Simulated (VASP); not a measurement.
# W3N4 (P4mm) in VASP: a series of runs, part 2 of 2

VASP 6.6.1. The steps go on from the part before.

## Step 5: Single point, PBEsol (atom 4 (N) moved +0.050 Å along Cartesian [0 0 1])

Contents of INCAR:

```
SYSTEM = W3N4
ALGO = Normal ; EDIFF = 1E-6
ENCUT = 600 ; GGA = PS
GGA_COMPAT = .False. ; ISIF = 2
ISMEAR = 0 ; LASPH = .True.
LCHARG = .False. ; LREAL = .False.
LWAVE = .False. ; NBANDS = 40
NELM = 120 ; PREC = Accurate
SIGMA = 0.15
```

Contents of KPOINTS:

```
k-points
0
Gamma
  10 10 10
  0 0 0
```

Contents of POSCAR:

```
W3N4
1.0
    4.1798687708      0.0000000000      0.0000000000
    0.0000000000      4.1798687708      0.0000000000
    0.0000000000      0.0000000000      4.1798687708
W N
3 4
Direct
    0.5000000000      0.5000000000      0.0000000000
    0.0000000000      0.5000000000      0.5000000000
    0.5000000000      0.0000000000      0.5000000000
    0.5000000000      0.5000000000      0.5119620980
    0.5000000000      0.0000000000      0.0000000000
    0.0000000000      0.5000000000      0.0000000000
    0.0000000000      0.0000000000      0.5000000000
```

Potentials or basis: VASP PAW PBE potentials, release 64 (W_sv, N).

Command:

```sh
cat potpaw_PBE.64/W_sv/POTCAR potpaw_PBE.64/N/POTCAR > POTCAR
mpirun -np 1 vasp_std > vasp.out
```

OUTCAR:

```text
SYSTEM = W3N4
   EDIFF = 1E-6
   ENCUT = 600
   GGA = PS
   ISIF = 2
   ISMEAR = 0
   LASPH = .True.
   LREAL = .False.
   NELM = 120
   PREC = Accurate

 ion  position               nearest neighbor table
   1  0.500  0.500  0.000-   4 2.04   5 2.09   6 2.09   5 2.09   6 2.09   4 2.14   2 2.96   3 2.96
                             3 2.96   3 2.96   3 2.96   2 2.96   2 2.96   2 2.96
   2  0.000  0.500  0.500-   6 2.09   7 2.09   6 2.09   7 2.09   4 2.09   4 2.09   3 2.96   3 2.96
                             1 2.96   1 2.96   3 2.96   1 2.96   1 2.96   3 2.96
   3  0.500  0.000  0.500-   5 2.09   7 2.09   5 2.09   7 2.09   4 2.09   4 2.09   2 2.96   1 2.96
                             2 2.96   1 2.96   1 2.96   2 2.96   1 2.96   2 2.96
   4  0.500  0.500  0.512-   1 2.04   2 2.09   3 2.09   3 2.09   2 2.09   1 2.14
   5  0.500  0.000  0.000-   1 2.09   3 2.09   3 2.09   1 2.09
   6  0.000  0.500  0.000-   1 2.09   2 2.09   2 2.09   1 2.09
   7  0.000  0.000  0.500-   2 2.09   3 2.09   2 2.09   3 2.09

  LATTYP: Found a simple cubic cell.
 ALAT       =     4.1798687708

  Lattice vectors:

 A1 = (   4.1798687708,   0.0000000000,   0.0000000000)
 A2 = (   0.0000000000,   4.1798687708,   0.0000000000)
 A3 = (   0.0000000000,   0.0000000000,   4.1798687708)

Analysis of symmetry for initial positions (statically):
=====================================================================
 Subroutine PRICEL returns:
 Original cell was already a primitive cell.

 Routine SETGRP: Setting up the symmetry group for a
 simple cubic supercell.

 Subroutine GETGRP returns: Found  8 space group operations
 (whereof  8 operations were pure point group operations)
 out of a pool of 48 trial point group operations.

The static configuration has the point symmetry C_4v.

Analysis of symmetry for dynamics (positions and initial velocities):
=====================================================================
 Subroutine PRICEL returns:
 Original cell was already a primitive cell.

 Routine SETGRP: Setting up the symmetry group for a
 simple cubic supercell.

 Subroutine GETGRP returns: Found  8 space group operations
 (whereof  8 operations were pure point group operations)
 out of a pool of 48 trial point group operations.

The dynamic configuration has the point symmetry C_4v.

 Subroutine INISYM returns: Found  8 space group operations
 (whereof  8 operations are pure point group operations),
 and found     1 'primitive' translations

----------------------------------------------------------------------------------------

                                     Primitive cell

  volume of cell :      73.0278

  direct lattice vectors                    reciprocal lattice vectors
     4.179868771  0.000000000  0.000000000     0.239241961  0.000000000  0.000000000
     0.000000000  4.179868771  0.000000000     0.000000000  0.239241961  0.000000000
     0.000000000  0.000000000  4.179868771     0.000000000  0.000000000  0.239241961

  length of vectors
     4.179868771  4.179868771  4.179868771     0.239241961  0.239241961  0.239241961

  position of ions in fractional coordinates (direct lattice)
     0.500000000  0.500000000  0.000000000
     0.000000000  0.500000000  0.500000000
     0.500000000  0.000000000  0.500000000
     0.500000000  0.500000000  0.511962098
[... 47 lines left out ...]
  0.300000  0.000000  0.000000      4.000000
[... 16 lines left out ...]
  0.500000  0.100000  0.000000      4.000000
  0.000000  0.500000  0.100000      4.000000
 [... further k-points ...]
   k-points           NKPTS =    126   k-points in BZ     NKDIM =    126   number of bands    NBANDS=     40
   number of dos      NEDOS =    301   number of ions     NIONS =      7
   total plane-waves  NPLWV =  46656
   dimension x,y,z NGX =    36 NGY =   36 NGZ =   36
   dimension x,y,z NGXF=    72 NGYF=   72 NGZF=   72
   ions per type =               3   4
   NGX,Y,Z   is equivalent  to a cutoff of  14.32, 14.32, 14.32 a.u.
   NGXF,Y,Z  is equivalent  to a cutoff of  28.64, 28.64, 28.64 a.u.
 SYSTEM =  W3N4
   PREC   = accura    normal or accurate (medium, high low for compatibility)
   ISTART =      0    job   : 0-new  1-cont  2-samecut
   ICHARG =      2    charge: 1-file 2-atom 10-const
   ISPIN  =      1    spin polarized calculation?
   LNONCOLLINEAR =      F non collinear calculations
   LSORBIT =      F    spin-orbit coupling
   LASPH  =      T    aspherical Exc in radial PAW
   ENCUT  =  600.0 eV  44.10 Ry    6.64 a.u.   8.35  8.35  8.35*2*pi/ulx,y,z
   NELM   =    120;   NELMIN=  2; NELMDL= -5     # of ELM steps
   EDIFF  = 0.1E-05   stopping-criterion for ELM
   LREAL  =      F    real-space projection
   EDIFFG = 0.1E-04   stopping-criterion for IOM
   NSW    =      0    number of steps for IOM
   IBRION =     -1    ionic relax: 0-MD 1-quasi-New 2-CG
   NFREE  =      0    steps in history (QN), initial steepest desc. (CG)
   ISIF   =      2    stress and relaxation
   ISYM   =      2    0-nonsym 1-usesym 2-fastsym
   POTIM  = 0.5000    time-step for ionic-motion
   TEBEG  =    0.0;   TEEND  =   0.0 temperature during run
   PSTRESS=    0.0 pullay stress
   NELECT =      62.0000    total number of electrons
   NUPDOWN=      -1.0000    fix difference up-down
   EMIN   =  10.00;   EMAX   =-10.00  energy-range for DOS
   EFERMI =   0.00;   METHOD = LEGACY
   ISMEAR =     0;   SIGMA  =   0.15  broadening in eV -4-tet -1-fermi 0-gaus
   EFERMI_NEDOS =   21; number of points for ismear=-14 and -15
   IALGO  =     38    algorithm
   IMIX   =      4    mixing-type and parameters
     AMIX     =   0.40;   BMIX     =  1.00
     AMIX_MAG =   1.60;   BMIX_MAG =  1.00
  volume/ion in A,a.u.               =      10.43        70.40
  Fermi-wavevector in a.u.,A,eV,Ry     =   1.550158  2.929375 32.694679  2.402991
  Thomas-Fermi vector in A             =   2.654862
   LORBIT       =      0    0 simple, 1 ext, 2 COOP (PROOUT), +10 PAW based schemes
   GGA     = PS    functional components
   LHFCALC =     F    Hartree Fock is set to
   AEXX    =    0.0000 exact exchange contribution
   IVDW    =     0    specifies the selected vdW correction
   LEPSILON=     F    determine dielectric tensor
   LRPA    =     F    only Hartree local field effects (RPA)
 non-spin polarized calculation
 Gauss-broadening in eV      SIGMA  =   0.15
  energy-cutoff  :      600.00
  volume of cell :       73.03
 maximum number of plane-waves:      2469
 NGX is ok and might be reduce to    36
   NGX = 17   NGY = 17   NGZ = 17

 number of electron      62.0000014 magnetization

 Free energy of the ion-electron system (eV)
  ---------------------------------------------------
  ext. energy  EPLUGINS =         0.00000000
  ---------------------------------------------------
  free energy    TOTEN  =       -77.33027693 eV

  energy without entropy =      -77.30058360  energy(sigma->0) =      -77.31543027

 E-fermi :  10.7918     XC(G=0): -13.3329

 val. band max:       10.7880771525   @ k =   0.4000   0.0000   0.0000
 cond. band min:      10.7952420327   @ k =   0.5000   0.1000   0.0000
 fundamental gap:      0.0071648802
 Fermi energy:        10.7918147675

 k-point     1 :       0.0000    0.0000    0.0000
  band No.  band energies     occupation
      1     -64.9092      2.00000
      2     -64.8376      2.00000
      3     -64.8343      2.00000
      4     -29.5652      2.00000
      5     -29.5601      2.00000
      6     -29.5601      2.00000
[... 1021 lines left out ...]
     39      13.6344      0.00000
     40      14.2756      0.00000

 [... further k-points ...]

------------------------ aborting loop because EDIFF is reached ----------------------------------------

  FORCE on cell =-STRESS in cart. coord.  units (eV):
  Direction    XX          YY          ZZ          XY          YZ          ZX
  --------------------------------------------------------------------------------------
  -------------------------------------------------------------------------------------
  Total        0.5093881      0.5093881      0.9164173      0.0000000      0.0000000      0.0000000
  in kB       11.1756152     11.1756152     20.1055491      0.0000000      0.0000000      0.0000000
  external PRESSURE =      14.1522598 kB  Pullay stress =       0.0000000 kB

 VOLUME and BASIS-vectors are now :
 -----------------------------------------------------------------------------
  energy-cutoff  :      600.00
  volume of cell :       73.03
      direct lattice vectors                 reciprocal lattice vectors
     4.179868771  0.000000000  0.000000000     0.239241961  0.000000000  0.000000000
     0.000000000  4.179868771  0.000000000     0.000000000  0.239241961  0.000000000
     0.000000000  0.000000000  4.179868771     0.000000000  0.000000000  0.239241961

 POSITION                                       TOTAL-FORCE (eV/Angst)
 -----------------------------------------------------------------------------------
      2.08993      2.08993      0.00000         0.000000      0.000000      0.945115
      0.00000      2.08993      2.08993        -0.000000     -0.000000     -0.353707
      2.08993      0.00000      2.08993         0.000000     -0.000000     -0.353707
      2.08993      2.08993      2.13993         0.000000      0.000000     -0.257703
      2.08993      0.00000      0.00000         0.000000     -0.000000      0.000924
      0.00000      2.08993      0.00000        -0.000000     -0.000000      0.000924
      0.00000      0.00000      2.08993        -0.000000     -0.000000      0.018155
 -----------------------------------------------------------------------------------
    total drift:                                0.000000      0.000000      0.000169

  FREE ENERGIE OF THE ION-ELECTRON SYSTEM (eV)
  ---------------------------------------------------
  free  energy   TOTEN  =       -77.3302769340 eV

  energy  without entropy=      -77.3005835990  energy(sigma->0) =      -77.31543027
```

Run time: 11 min. Hardware: 1 thread of Oxide Virtual Turin-like, shared host; peak memory 0.42 GiB.

Results:

```yaml
Free_energy: -77.3303 eV
Pressure: 1.4 GPa
Largest_force: 0.945 eV/Å
Band_gap_on_the_k_mesh: zero (bands 31 and 32 overlap by 2.54 eV)
```

Forces on the atoms (eV/Å):
```
W    0.000  0.000  0.945
W    0.000  0.000 -0.354
W    0.000  0.000 -0.354
N    0.000  0.000 -0.258
N    0.000  0.000  0.001
N    0.000  0.000  0.001
N    0.000  0.000  0.018
```

Levels at points of the mesh, in eV from the Fermi level:
```tsv
k point	band 27	band 28	band 29	band 30	band 31	band 32	band 33	band 34	band 35	band 36
(0.00, 0.00, 0.00)	-3.39	-3.39	-2.07	-2.06	-2.06	-0.82	-0.82	-0.82	-0.30	-0.27
(0.50, 0.00, 0.00)	-3.58	-3.57	-3.34	-1.67	-0.27	0.02	0.24	0.25	0.26	2.08
(0.00, 0.00, 0.50)	-3.58	-3.58	-3.34	-1.67	-0.02	-0.02	-0.01	0.31	0.31	2.08
(0.50, 0.50, 0.00)	-5.56	-1.43	-0.52	0.26	0.36	0.55	0.55	1.31	1.31	2.27
(0.00, 0.50, 0.50)	-5.55	-1.43	-0.53	0.30	0.36	0.56	0.68	1.30	1.31	2.27
(0.50, 0.50, 0.50)	-2.79	-2.79	1.16	1.16	1.17	1.71	1.72	1.72	2.68	2.68
```

Caveat: the cell differs from its parent crystal (atom 4 (N) moved +0.050 Å along Cartesian [0 0 1]); the PAW data sets were made with another functional, which shifts forces and pressure a little; spin-orbit coupling is left out, which moves the levels of the heavy elements.

## Step 6: The runs side by side

| cell | gap on the mesh (eV) | pressure (GPa) | largest force (eV/Å) |
| --- | --- | --- | --- |
| as given, atomic positions A | none | 1.3 | 0.38 |
| as given, atomic positions B | none | 1.8 | 1.70 |
| as given, atomic positions C | none | 1.6 | 1.32 |
| as given, atomic positions D | none | 1.4 | 0.95 |

Alike in all rows: task single point; level PBEsol; potentials or basis VASP PAW PBE potentials, release 64 (W_sv, N); no spin polarisation; k mesh 10 × 10 × 10; cutoff (eV) 600; smearing gaussian 0.15 eV.

Caveats: the PAW data sets were made with another functional, which shifts forces and pressure a little; spin-orbit coupling is left out, which moves the levels of the heavy elements.

Absolute energies hang on the potentials; compare differences alone.
